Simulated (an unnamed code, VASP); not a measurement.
# Cross-check of AlAs between VASP and the unnamed code

Aim: how closely do two programs agree when they are given the same cell, functional and k mesh? The structure shown is the start of the unnamed-code relaxation below; VASP solves that cell, so the two are compared at the walk's first step.

Method: plane waves, with VASP 6.6.1 beside it; PBE, in the unnamed code.

**1. Set-up**

Symmetry: R3m, No. 160, trigonal system. The conventional cell has a = 3.888 Å, b = 3.888 Å, c = 10.075 Å, α = 90.00°, β = 90.00°, γ = 120.00°. Al has 4 As at 2.41 to 2.47 Å nearest. As has 4 Al at 2.41 to 2.47 Å nearest. Farther neighbours are not listed.

**2. The unnamed code: relaxation, PBE**

The unnamed code runs on its PAW soft_1 files.

The two programs are compared at the cell with which this relaxation starts, whose forces are those of its first step.

Input file input.yaml:

```yaml
crystal:
  lattice:
    - [0.1058667795, 2.8553252891, 2.8553252891]
    - [2.8553252891, 0.1058667795, 2.8553252891]
    - [2.8553252891, 2.8553252891, 0.1058667795]
  atoms:
    - { symbol: Al, position: [-0.0022672729, -0.0022672729, -0.0022672729] }
    - { symbol: As, position: [0.7522672729, 0.7522672729, 0.7522672729] }
  conventional_axes: [[-1, 1, 0], [0, -1, 1], [1, 1, 1]]
kpoints:
  mp_grid: { grid: [12, 12, 12] }
hamiltonian:
  xc: pbe
  pseudopotentials: { kind: paw, paw: { folder: soft_1 } }
scf:
  occupations: { method: fixed }
output:
  forces: true
  stress: true
  eigenvalues: true
relax:
  adjacent_minimum: "off"
  f_tol: 0.001
  max_steps: 60
  cell: { stress_tol: 0.01, fix: [a, b, gamma] }
```

Run with:

```bash
$ dft run input.yaml --threads 4 --pin off --max-ram 10240MiB --backend cpu --events-out ev --progress --plain --runs-dir out
```

Numbers of over 12 decimals in the logs are rounded to 6 here.

Log:

```text
Engine: dft, x86_64-unknown-linux-gnu
Pseudopotentials: kind: paw
Pseudopotential: Al, paw, valence charge 3, recommended cutoff 420 eV (normal), soft_1/Al.paw
Pseudopotential: As, paw, valence charge 15, recommended cutoff 420 eV (normal), soft_1/As.paw
Functional definition: PBE
  parameter kappa = 0.804
  parameter beta = 0.066725
  exchange = pbe_x(kappa = kappa, mu = beta*pi^2/3)
  correlation = pbe_c(beta = beta)
Crystal: 2 atoms, lattice volume = 43.970 Å³
Basis set: ecut = 420 eV, 875 PW (Γ), exchange–correlation on 54×54×54 points (8 copies of the dense FFT grid, shifted against one another)
Bands: 13, of which v1, the nominal top of the filled ones, is band 9 counted from 1 (8 counted from 0)
Symmetry: 6 space group operations
Space group: R3m (ITA 160), of the structure as read, at distance tolerance 3.5e-5 Å
k-points: 189 of 1728 (time reversal used)
Non-local potential: Al, projectors of the file, l = 0: 2, l = 1: 2, l = 2: 1
Non-local potential: As, projectors of the file, l = 0: 2, l = 1: 2, l = 2: 3, l = 3: 1
PAW form: soft (Blöchl's): semilocal exchange-correlation on the pseudo side does not see the compensation charge
PAW one-centre angular grid: Al, 110 points (default); XC on 64 Gauss nodes
PAW one-centre angular grid: As, 590 points (default); XC on 64 Gauss nodes
Initial density: superposition of atomic densities (chi_scale 0.1, normalization cell, long waves kept (reshape's long-wave potential 0.00 eV rms))
Initial wavefunctions: pseudopotential atomic-orbital guess
Functional: x = pbe(κ = 0.804, μ = 0.219515), c = pbe(β = 0.066725)
SCF iter   1: F=—  HF=-5394.691391 eV  |F-HF|=—  |Δ(HF+E_count)|=         —  Δρ=3.79e-2  dr2=7.10e-1  ethr=3.10e-3  ⟨swp⟩=4.5  Hψ=12601  notcnv=0  defer=312
preconditioner: auto → none  [insulator: Δε(μ)=1.583 eV  Ē_g=10.257 eV  n_scr=14 (ndim 8)  ℏωp=15.8 eV  f_vac=0.000  ε∞_Penn≈3.4]
SCF iter   2: F=—  HF=-5394.559122 eV  |F-HF|=—  |Δ(HF+E_count)|=   1.32e-1  Δρ=1.72e-2  dr2=9.57e-2  ethr=3.10e-3  ⟨swp⟩=2.1  Hψ=4468  notcnv=0  defer=338
SCF iter   3: F=—  HF=-5394.548582 eV  |F-HF|=—  |Δ(HF+E_count)|=   1.05e-2  Δρ=4.25e-3  dr2=8.82e-3  ethr=5.32e-4  ⟨swp⟩=3.0  Hψ=4564  notcnv=0  defer=352
SCF iter   4: F=—  HF=-5394.545894 eV  |F-HF|=—  |Δ(HF+E_count)|=   2.69e-3  Δρ=8.94e-4  dr2=1.87e-4  ethr=4.90e-5  ⟨swp⟩=2.0  Hψ=4542  notcnv=0  defer=373
SCF iter   5: F=—  HF=-5394.545941 eV  |F-HF|=—  |Δ(HF+E_count)|=   4.70e-5  Δρ=1.95e-4  dr2=6.58e-6  ethr=1.04e-6  ⟨swp⟩=2.3  Hψ=3388  notcnv=0  defer=374
SCF iter   6: F=—  HF=-5394.545969 eV  |F-HF|=—  |Δ(HF+E_count)|=   2.88e-5  Δρ=2.59e-5  dr2=1.45e-7  ethr=3.66e-8  ⟨swp⟩=2.0  Hψ=2965  notcnv=0
SCF iter   7: F=-5394.545970 eV  HF=-5394.545970 eV  |F-HF|=9.79e-10  |Δ(HF+E_count)|=   1.93e-7  Δρ=2.24e-6  dr2=2.62e-9  ethr=5.56e-10  ⟨swp⟩=6.1  Hψ=13428  notcnv=0
SCF 1 converged in 7 iterations: F = -5394.545970 eV  dr2 = 2.62e-9
  greatest PAW one-centre occupation: 0.999 electrons in one spin orbital (limit 2), on the As atom at site 1 (counted from 0), in its partial waves of l = 2
relax step   1: F+E_penalty+E_count = -5394.54596964 eV  Δ(F+E_penalty+E_count) = +0.000e0 eV  max|allowed force component| = 6.933e-2 eV/Å  Δτ_max = 0.0000 Å  P = +5.158 GPa  Ω = 43.970 Å³  fix = [a, b, gamma]  reactions: a +7.468, b +7.468 GPa  (7 SCF iters, dr2 threshold 1.00e-7 eV, accepted)
[...]
relax step   2: F+E_penalty+E_count = -5394.54732007 eV  Δ(F+E_penalty+E_count) = -1.350e-3 eV  max|allowed force component| = 9.498e-3 eV/Å  Δτ_max = 0.0075 Å  P = +4.608 GPa  Ω = 44.215 Å³  energy of the carried Pulay correction = -3.201e-5 eV  fix = [a, b, gamma]  reactions: a +6.950, b +6.950 GPa  (4 SCF iters, dr2 threshold 2.00e-7 eV, accepted)
[...]
relax step   3: F+E_penalty+E_count = -5394.54733554 eV  Δ(F+E_penalty+E_count) = -1.547e-5 eV  max|allowed force component| = 8.922e-4 eV/Å  Δτ_max = 0.0007 Å  P = +4.609 GPa  Ω = 44.209 Å³  energy of the carried Pulay correction = -3.134e-5 eV  fix = [a, b, gamma]  reactions: a +6.922, b +6.922 GPa  (3 SCF iters, dr2 threshold 1.43e-8 eV, accepted)
[...]
relax step   4: F+E_penalty+E_count = -5394.54733626 eV  Δ(F+E_penalty+E_count) = -7.161e-7 eV  max|allowed force component| = 2.422e-5 eV/Å  Δτ_max = 0.0000 Å  P = +4.615 GPa  Ω = 44.206 Å³  energy of the carried Pulay correction = -3.089e-5 eV  fix = [a, b, gamma]  reactions: a +6.923, b +6.923 GPa  (3 SCF iters, dr2 threshold 6.96e-10 eV, accepted)
[...]
relax step   5: F+E_penalty+E_count = -5394.54737041 eV  Δ(F+E_penalty+E_count) = -3.415e-5 eV  max|allowed force component| = 2.364e-5 eV/Å  Δτ_max = 0.0000 Å  P = +4.616 GPa  Ω = 44.206 Å³  fix = [a, b, gamma]  reactions: a +6.923, b +6.923 GPa  stress off target by 2.31e-3 GPa on what of the cell is left free  SCF on the basis re-selected at this cell (its energy is not comparable with the rows above)  (5 SCF iters)
basis re-selected at this cell: Δ(F+E_penalty+E_count) = -3.415e-5 eV, ΔP = +0.001 GPa vs the last step (what re-selecting the basis moved, of the pressure what is left beyond the Pulay correction that the steps carried, after the strain that the cell walked since its last selection, with what the two solves' SCF thresholds leave and, on support functions, any second-order correction that the steps lacked; it is no measure of the basis error at this ecutwfc). The dense FFT grid was sized anew with the basis: this SCF ran on 30×30×30 points, the steps before it on 27×27×27, so part of this shift can come from that change (see relax.cell in the input reference). [rest of the remark cut]
SCF converged after 5 iterations
Free energy (F): -5394.547370 eV
Harris-Foulkes:  -5394.547370 eV  (|F-HF|=9.09e-13)
Internal energy: -5394.547370 eV  (E = F + TS)
E sigma→0 (E₀):  -5394.547370 eV
Fermi energy:    6.599856 eV
--- Per-component energies (eV) ---
  E_band       = -266.381345
  E_kinetic    = 121.692628
  E_local      = -2360.522250  (includes V_loc(G=0)·N_el)
  E_nonlocal   = -383.060824
  E_hartree    = 1287.546591
  E_xc         = -108.701442
  E_vxc        = -103.713478  (∫ρ·V_xc dr)
  E_paw        = -2482.978150  (= ΣΔE_a)
  E_vpaw       = -115.870586  (= ΣTr[D̂ρ^β])
  E_aug_tail   = -0.000008  (compensation charges beyond the density's cutoff)
  E_ewald      = -1468.523915
  E_smearing   = -0.000000  (= −TS)
  E_closure    = 0.000000  (closes the sum)
  Σ components = -5394.547370   (vs F -5394.547370, Δ=0.00e0)
--- Forces (eV/Å), atoms counted from 1 ---
  atom   1  Al    -0.00002362    -0.00002362    -0.00002362
  atom   2  As     0.00002366     0.00002366     0.00002366
  max |Σ_I F_I| component: 4.38e-8 eV/Å
--- Stress (GPa, compression-positive) ---
        4.616377      -2.307036      -2.307036
       -2.307036       4.616377      -2.307036
       -2.307036      -2.307036       4.616377
  P = ⅓ Tr σ = 4.6164 GPa (46.164 kbar)
--- Band table (eV; the first three rows and the last of 189) ---
  k-point 0: bands = [... 5 lower, -5.6143, 5.9994, 6.5999, 6.5999, 8.4247, 10.5184, 10.9918, 10.9918]
  k-point 1: bands = [... 5 lower, -5.5409, 5.6738, 6.0725, 6.5076, 8.8417, 10.7508, 11.0901, 11.1327]
  k-point 2: bands = [... 5 lower, -5.3268, 4.4060, 5.8249, 6.2845, 9.0778, 10.9070, 11.4098, 11.9894]
  k-point 188: bands = [... 5 lower, -4.3212, 0.5585, 5.8787, 5.8787, 9.1904, 11.4302, 11.4302, 14.4954]
--- Relaxed structure (4 steps of the walk, 4 accepted, 1 SCFs on fresh bases) ---
  F+E_penalty+E_count = -5394.54737041 eV   max|allowed force component| = 2.364e-5 eV/Å   (the final SCF, on the basis selected at the relaxed cell)
  cell:  # Å, volume = 44.2060 Å³
    - [0.116269, 2.865727, 2.865727]
    - [2.865727, 0.116269, 2.865727]
    - [2.865727, 2.865727, 0.116269]
  atoms:
    - { symbol: Al, position: [-0.00308828, -0.00308828, -0.00308828] }
    - { symbol: As, position: [0.753088, 0.753088, 0.753088] }
```

Wall time 9.4 s (4 threads of Intel Xeon Platinum 8375C at 2.90GHz (Ice Lake), shared host); peak memory 0.51 GiB.

Reading the cycles: dr2 is the Hartree energy of the density residual (eV), the measure of convergence; HF is the Harris–Foulkes estimate of the energy, which meets the free energy F at convergence.

**3. VASP: single point, PBE, start cell, pair 1**

The same cell, functional and mesh now go to VASP, with its own data sets.

Lines of VASP's logs that name or quote its potential files are left out.

Input file INCAR:

```
SYSTEM = AlAs
PREC = Accurate
ENCUT = 400
EDIFF = 1E-06
NELM = 120
ISMEAR = 0
SIGMA = 0.01
LREAL = .FALSE.
ALGO = Normal
GGA = PE
NBANDS = 10
LORBIT = 11
LWAVE = .FALSE.
LCHARG = .FALSE.
ISIF = 2
LASPH = .TRUE.
GGA_COMPAT = .FALSE.
EFERMI = MIDGAP
KPAR = 2
```

Input file POSCAR:

```
AlAs
1.0
    0.1058670000      2.8553250000      2.8553250000
    2.8553250000      0.1058670000      2.8553250000
    2.8553250000      2.8553250000      0.1058670000
Al As
1 1
Direct
    0.9977326637      0.9977326637      0.9977326637
    0.7522673793      0.7522673793      0.7522673793
```

Input file KPOINTS:

```
Automatic mesh
0
Gamma
12 12 12
0 0 0
```

The projector-augmented-wave data sets are Al and As (PBE family, release 64).

Run with:

```bash
$ mpirun -np 2 vasp_std
```

Log:

```text
[banner, memory and clock lines left out]
running    2 mpi-ranks, on    1 nodes
 distrk:  each k-point on    1 cores,    2 groups
 distr:  one band on    1 cores,    1 groups

 POSCAR found type information on POSCAR AlAs
 POSCAR found :  2 types and       2 ions
 LDA part: xc-table for (Slater+PW92), standard interpolation
 POSCAR, INCAR and KPOINTS ok, starting setup
 FFT: planning ... GRIDC
 FFT: planning ... GRID_SOFT
 FFT: planning ... GRID
 WAVECAR not read
 entering main loop
       N       E                     dE             d eps       ncg     rms          rms(c)
DAV:   1     0.109641146915E+02    0.10964E+02   -0.26010E+03  3860   0.477E+02
DAV:   2    -0.880072230114E+01   -0.19765E+02   -0.18921E+02  4876   0.816E+01
DAV:   3    -0.954046481844E+01   -0.73974E+00   -0.73878E+00  4662   0.166E+01
DAV:   4    -0.954556445985E+01   -0.50996E-02   -0.50993E-02  4488   0.163E+00
DAV:   5    -0.954564480476E+01   -0.80345E-04   -0.80344E-04  4514   0.194E-01    0.333E+00
DAV:   6    -0.934447996812E+01    0.20116E+00   -0.34961E-01  4022   0.234E+00    0.194E+00
DAV:   7    -0.930618742141E+01    0.38293E-01   -0.18615E-01  4514   0.184E+00    0.686E-01
DAV:   8    -0.930668616523E+01   -0.49874E-03   -0.11934E-02  4034   0.560E-01    0.105E-01
DAV:   9    -0.930682147026E+01   -0.13531E-03   -0.43001E-04  4514   0.132E-01    0.581E-02
DAV:  10    -0.930693252007E+01   -0.11105E-03   -0.15913E-04  4232   0.737E-02    0.700E-03
DAV:  11    -0.930693602505E+01   -0.35050E-05   -0.17311E-05  4660   0.207E-02    0.749E-03
DAV:  12    -0.930693589358E+01    0.13147E-06   -0.23342E-06  4060   0.823E-03
   1 F= -.93069359E+01 E0= -.93069359E+01  d E =0.000000E+00
```

Parts of OUTCAR (step 3):

```text
ion  position               nearest neighbor table
   1  0.998  0.998  0.998-   2 2.41   2 2.41   2 2.41   2 2.47
   2  0.752  0.752  0.752-   1 2.41   1 2.41   1 2.41   1 2.47

  LATTYP: Found a trigonal (rhomboedric) cell.
 ALAT       =     4.0394268817
 COS(alpha) =     0.5367081321

 Subroutine GETGRP returns: Found  6 space group operations
 (whereof  6 operations were pure point group operations)

The static configuration has the point symmetry C_3v.

 Found    189 irreducible k-points:

   k-points           NKPTS =    189   k-points in BZ     NKDIM =    189   number of bands    NBANDS=     10

   dimension x,y,z NGX =    28 NGY =   28 NGZ =   28
   dimension x,y,z NGXF=    56 NGYF=   56 NGZF=   56

   ENCUT  =  400.0 eV  29.40 Ry    5.42 a.u.   6.59  6.59  6.59*2*pi/ulx,y,z

   NELECT =       8.0000    total number of electrons

 k-points in reciprocal lattice and weights: Automatic mesh
   0.00000000  0.00000000  0.00000000       0.001
   0.08333333  0.00000000  0.00000000       0.003
   0.16666667 -0.00000000 -0.00000000       0.003
   0.25000000  0.00000000  0.00000000       0.003
   0.33333333 -0.00000000 -0.00000000       0.003
   0.41666667  0.00000000  0.00000000       0.003
   0.50000000  0.00000000  0.00000000       0.002
   0.08333333  0.08333333  0.00000000       0.003
   0.16666667  0.08333333 -0.00000000       0.007
[...]
-0.41666667  0.50000000  0.41666667       0.003
   0.50000000  0.50000000  0.50000000       0.001

 average (electrostatic) potential at core
       1 -75.8706       2 -49.2881

 E-fermi :   4.8970

 k-point     1 :       0.0000    0.0000    0.0000
  band No.  band energies     occupation
      1      -7.8830      2.00000
      2       3.8359      2.00000
      3       4.3293      2.00000
      4       4.3293      2.00000
      5       6.2751      0.00000
      6       8.2658      0.00000
      7       8.7373      0.00000
      8       8.7373      0.00000
      9      13.2437      0.00000
    ...

 k-point     2 :       0.0833    0.0000    0.0000
  band No.  band energies     occupation
      1      -7.8090      2.00000
      2       3.4530      2.00000
      3       3.8608      2.00000
      4       4.2369      2.00000
      5       6.6887      0.00000
      6       8.5000      0.00000
      7       8.8371      0.00000
      8       8.8826      0.00000
      9      12.7994      0.00000
    ...

 k-point     3 :       0.1667   -0.0000   -0.0000
  band No.  band energies     occupation
      1      -7.5933      2.00000
      2       2.1494      2.00000
      3       3.6387      2.00000
      4       4.0136      2.00000
      5       6.9059      0.00000
      6       8.6780      0.00000
      7       9.1739      0.00000
      8       9.7447      0.00000
      9      12.2418      0.00000
    ...

  Total        1.4737276      1.4737276      1.4737276     -0.6368877     -0.6368877     -0.6368877
  in kB       53.6995462     53.6995462     53.6995462    -23.2068535    -23.2068535    -23.2068535
  external PRESSURE =      53.6995462 kB  Pullay stress =       0.0000000 kB

  energy-cutoff  :      400.00
  volume of cell :       43.97
      direct lattice vectors                 reciprocal lattice vectors
     0.105867000  2.855325000  2.855325000    -0.185163967  0.178544081  0.178544081
     2.855325000  0.105867000  2.855325000     0.178544081 -0.185163967  0.178544081
     2.855325000  2.855325000  0.105867000     0.178544081  0.178544081 -0.185163967

 POSITION                                       TOTAL-FORCE (eV/Angst)
 -----------------------------------------------------------------------------------
      5.80333      5.80333      5.80333        -0.072336     -0.072336     -0.072336
      4.37558      4.37558      4.37558         0.072336      0.072336      0.072336
 -----------------------------------------------------------------------------------
    total drift:                                0.000015      0.000015      0.000015

  FREE ENERGIE OF THE ION-ELECTRON SYSTEM (eV)
  ---------------------------------------------------
  free  energy   TOTEN  =        -9.3069358936 eV

  energy  without entropy=       -9.3069358936  energy(sigma->0) =       -9.30693589

 total charge
# of ion       s       p       d       tot
------------------------------------------
    1        0.406   0.382   0.000   0.788
    2        1.193   1.710   0.026   2.930
--------------------------------------------------
tot          1.599   2.093   0.026   3.718

[... 3 further parts left out ...]
```

The run ends at a pressure of 5.37 GPa, with forces up to 0.13 eV/Å.

**4. Side by side**

Known differences besides the potentials themselves: fixed occupations in the unnamed code, narrow Gaussian smearing in VASP; the data sets hold 18 valence electrons in the unnamed code (on its PAW soft_1 files) and 8 in VASP; the cutoff is 420 eV in the unnamed code and 400 eV in VASP. Total energies have different zeros and are not compared.

Forces (eV/Å; atoms numbered as in POSCAR):

```csv
atom,"unnamed code x, y, z","VASP x, y, z"
Al1,"-0.069, -0.069, -0.069","-0.072, -0.072, -0.072"
As2,"0.069, 0.069, 0.069","0.072, 0.072, 0.072"
```

The forces differ by 3.0 meV/Å r.m.s., which is 4.2 % of the r.m.s. force of 0.072 eV/Å (both taken over all components).

**5. The unnamed code: relaxation, PBE**

The two programs are compared at the cell with which this relaxation starts, whose forces are those of its first step. The cell compared in this pair holds 44.66 Å³, against 43.97 Å³ for the pair before.

The structure compared here is the start of the unnamed-code relaxation; VASP solves that cell, so the two are compared at the walk's first step.

input.yaml, the sections that differ from step 2:

```yaml
crystal:
  lattice:
    - [0.0766462784, 2.8547449808, 2.8547449808]
    - [2.8547449808, 0.0766462784, 2.8547449808]
    - [2.8547449808, 2.8547449808, 0.0766462784]
  atoms:
    - { symbol: Al, position: [-0.0014770792, -0.0014770792, -0.0014770792] }
    - { symbol: As, position: [0.7514770792, 0.7514770792, 0.7514770792] }
  conventional_axes: [[-1, 1, 0], [0, -1, 1], [1, 1, 1]]
# kpoints, hamiltonian, scf, output, relax: as in step 2
```

Run with:

```bash
$ dft run input.yaml --threads 4 --pin off --max-ram 10240MiB --backend cpu --events-out ev --progress --plain --runs-dir out
```

Log:

```text
[...]
Crystal: 2 atoms, lattice volume = 44.656 Å³
Basis set: ecut = 420 eV, 875 PW (Γ), exchange–correlation on 54×54×54 points (8 copies of the dense FFT grid, shifted against one another)
Bands: 13, of which v1, the nominal top of the filled ones, is band 9 counted from 1 (8 counted from 0)
Symmetry: 6 space group operations
[...]
k-points: 189 of 1728 (time reversal used)
[...]
k-point 188: bands = [... 5 lower, -4.3931, 0.5033, 5.6273, 5.6273, 8.8147, 11.1596, 11.1596, 14.2231]
--- Relaxed structure (4 steps of the walk, 4 accepted, 1 SCFs on fresh bases) ---
[...]
cell:  # Å, volume = 44.8909 Å³
    - [0.086773, 2.864872, 2.864872]
    - [2.864872, 0.086773, 2.864872]
    - [2.864872, 2.864872, 0.086773]
  atoms:
    - { symbol: Al, position: [-0.00226727, -0.00226727, -0.00226727] }
    - { symbol: As, position: [0.752267, 0.752267, 0.752267] }
[key lines of the parts left out:]
SCF converged after 5 iterations
Free energy (F): -5394.581784 eV
Fermi energy:    6.366897 eV
P = ⅓ Tr σ = 3.3608 GPa (33.608 kbar)
```

Run time: 9.5 s. Hardware: 4 threads of Intel Xeon Platinum 8375C at 2.90GHz (Ice Lake), shared host; peak memory 0.5 GiB.

**6. VASP: single point, PBE, start cell, pair 2**

The same cell, functional and mesh now go to VASP, with its own data sets.

INCAR is that of step 3.

Input file POSCAR:

```
AlAs
1.0
    0.0766460000      2.8547450000      2.8547450000
    2.8547450000      0.0766460000      2.8547450000
    2.8547450000      2.8547450000      0.0766460000
Al As
1 1
Direct
    0.9985228484      0.9985228484      0.9985228484
    0.7514771516      0.7514771516      0.7514771516
```

KPOINTS is that of step 3.

Run with:

```bash
$ mpirun -np 2 vasp_std
```

Log:

```text
[... set-up lines as in an earlier step ...]
 entering main loop
       N       E                     dE             d eps       ncg     rms          rms(c)
DAV:   1     0.106666631086E+02    0.10667E+02   -0.25915E+03  3844   0.475E+02
DAV:   2    -0.885315138817E+01   -0.19520E+02   -0.18735E+02  4982   0.815E+01
DAV:   3    -0.956834211042E+01   -0.71519E+00   -0.71425E+00  4748   0.163E+01
DAV:   4    -0.957288692162E+01   -0.45448E-02   -0.45445E-02  4474   0.153E+00
[...]
DAV:  10    -0.934248516231E+01   -0.12027E-03   -0.17354E-04  4202   0.765E-02    0.711E-03
DAV:  11    -0.934248780674E+01   -0.26444E-05   -0.18887E-05  4690   0.203E-02    0.724E-03
DAV:  12    -0.934248769314E+01    0.11360E-06   -0.19698E-06  4078   0.770E-03
   1 F= -.93424877E+01 E0= -.93424877E+01  d E =0.000000E+00
```

From OUTCAR (step 6):

```text
  Total        1.1257402      1.1257402      1.1257402     -0.4681577     -0.4681577     -0.4681577
  in kB       40.3891488     40.3891488     40.3891488    -16.7964957    -16.7964957    -16.7964957
  external PRESSURE =      40.3891488 kB  Pullay stress =       0.0000000 kB

 POSITION                                       TOTAL-FORCE (eV/Angst)
 -----------------------------------------------------------------------------------
      5.77759      5.77759      5.77759        -0.064924     -0.064924     -0.064924
      4.34815      4.34815      4.34815         0.064924      0.064924      0.064924
 -----------------------------------------------------------------------------------
    total drift:                                0.000110      0.000110      0.000110

  FREE ENERGIE OF THE ION-ELECTRON SYSTEM (eV)
  ---------------------------------------------------
  free  energy   TOTEN  =        -9.3424876931 eV

  energy  without entropy=       -9.3424876931  energy(sigma->0) =       -9.34248769

[... 1 part as in an earlier step ...]

[... 2 further parts left out ...]
[key lines of the parts left out:]
E-fermi :   4.7622
```

The run ends at a pressure of 4.04 GPa, with forces up to 0.11 eV/Å.

(Continued in part 2 of 2.)

[Lines on the potential files, build, host, timing and source positions are cut from VASP's logs without a mark.]

[Logs are printed without paths, hosts, clocks, repeated set-up lines and the standing remarks that a program may print on its own settings, such as how far it seeks lower states.]

[Hosts, paths, dates, database ids (printed as entryN), source tags and the programs' standing remarks are cut or masked in the printed files.]

[VASP runs that did not converge can be left out without a line of their own.]
